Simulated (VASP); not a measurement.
Wanted: the native input for a VASP 6.6.1 run.

| Quantity | Value |
| --- | --- |
| Task | single point |
| Functional | PBEsol |
| Potentials or basis | VASP PAW PBE potentials, release 64 (Sc_sv, Zn) |
| Cutoff | 520 eV |
| k mesh | 11 × 11 × 11 |
| Occupations | fermi-dirac, width 0.05 eV |
| Spin | no spin polarisation |
| Dipole correction | no |
| Further INCAR settings | ALGO = Normal; EDIFF = 1e-06; NBANDS = 32 |

The structure of ScZn3 lies in POSCAR:

```
ScZn3
1.0
    0.0000000000      3.1296326562      3.1296326562
    3.1296326562      0.0000000000      3.1296326562
    3.1296326562      3.1296326562      0.0000000000
Sc Zn
1 3
Direct
    0.0000000000      0.0000000000      0.0000000000
    0.2500000000      0.2500000000      0.2500000000
    0.7500000000      0.7500000000      0.7500000000
    0.5000000000      0.5000000000      0.5000000000
```

These files were run (other wordings do the same):

INCAR

```
ALGO     = Normal         # electronic algorithm
EDIFF    = 1E-6           # SCF threshold, eV
ENCUT    = 520            # plane-wave cutoff, eV
GGA      = PS             # functional
ISIF     = 2              # what is computed and relaxed
ISMEAR   = -1             # smearing method
LASPH    = T              # aspherical terms in the spheres
LCHARG   = F              # write CHGCAR
LREAL    = F              # projectors in reciprocal space
LWAVE    = F              # write WAVECAR
NBANDS   = 32             # bands
NELM     = 80             # most SCF steps
PREC     = Accurate       # precision mode
SIGMA    = 0.05           # smearing width, eV
```

KPOINTS

```
k-points
0
Gamma
  11 11 11
```

Potentials or basis: VASP PAW PBE potentials, release 64 (Sc_sv, Zn).

Launch:

```bash
$ cat potpaw_PBE.64/Sc_sv/POTCAR potpaw_PBE.64/Zn/POTCAR > POTCAR
$ mpirun -np 1 vasp_std > vasp.out
```

Results of the run:

```json
{
  "Pressure": "0.3 GPa"
}
```

Caveat: the PAW data sets were made with another functional, which shifts forces and pressure a little.

It took 4.4 min on 1 thread of Oxide Virtual Turin-like Processor, with other jobs on the host, peak memory 0.22 GiB.
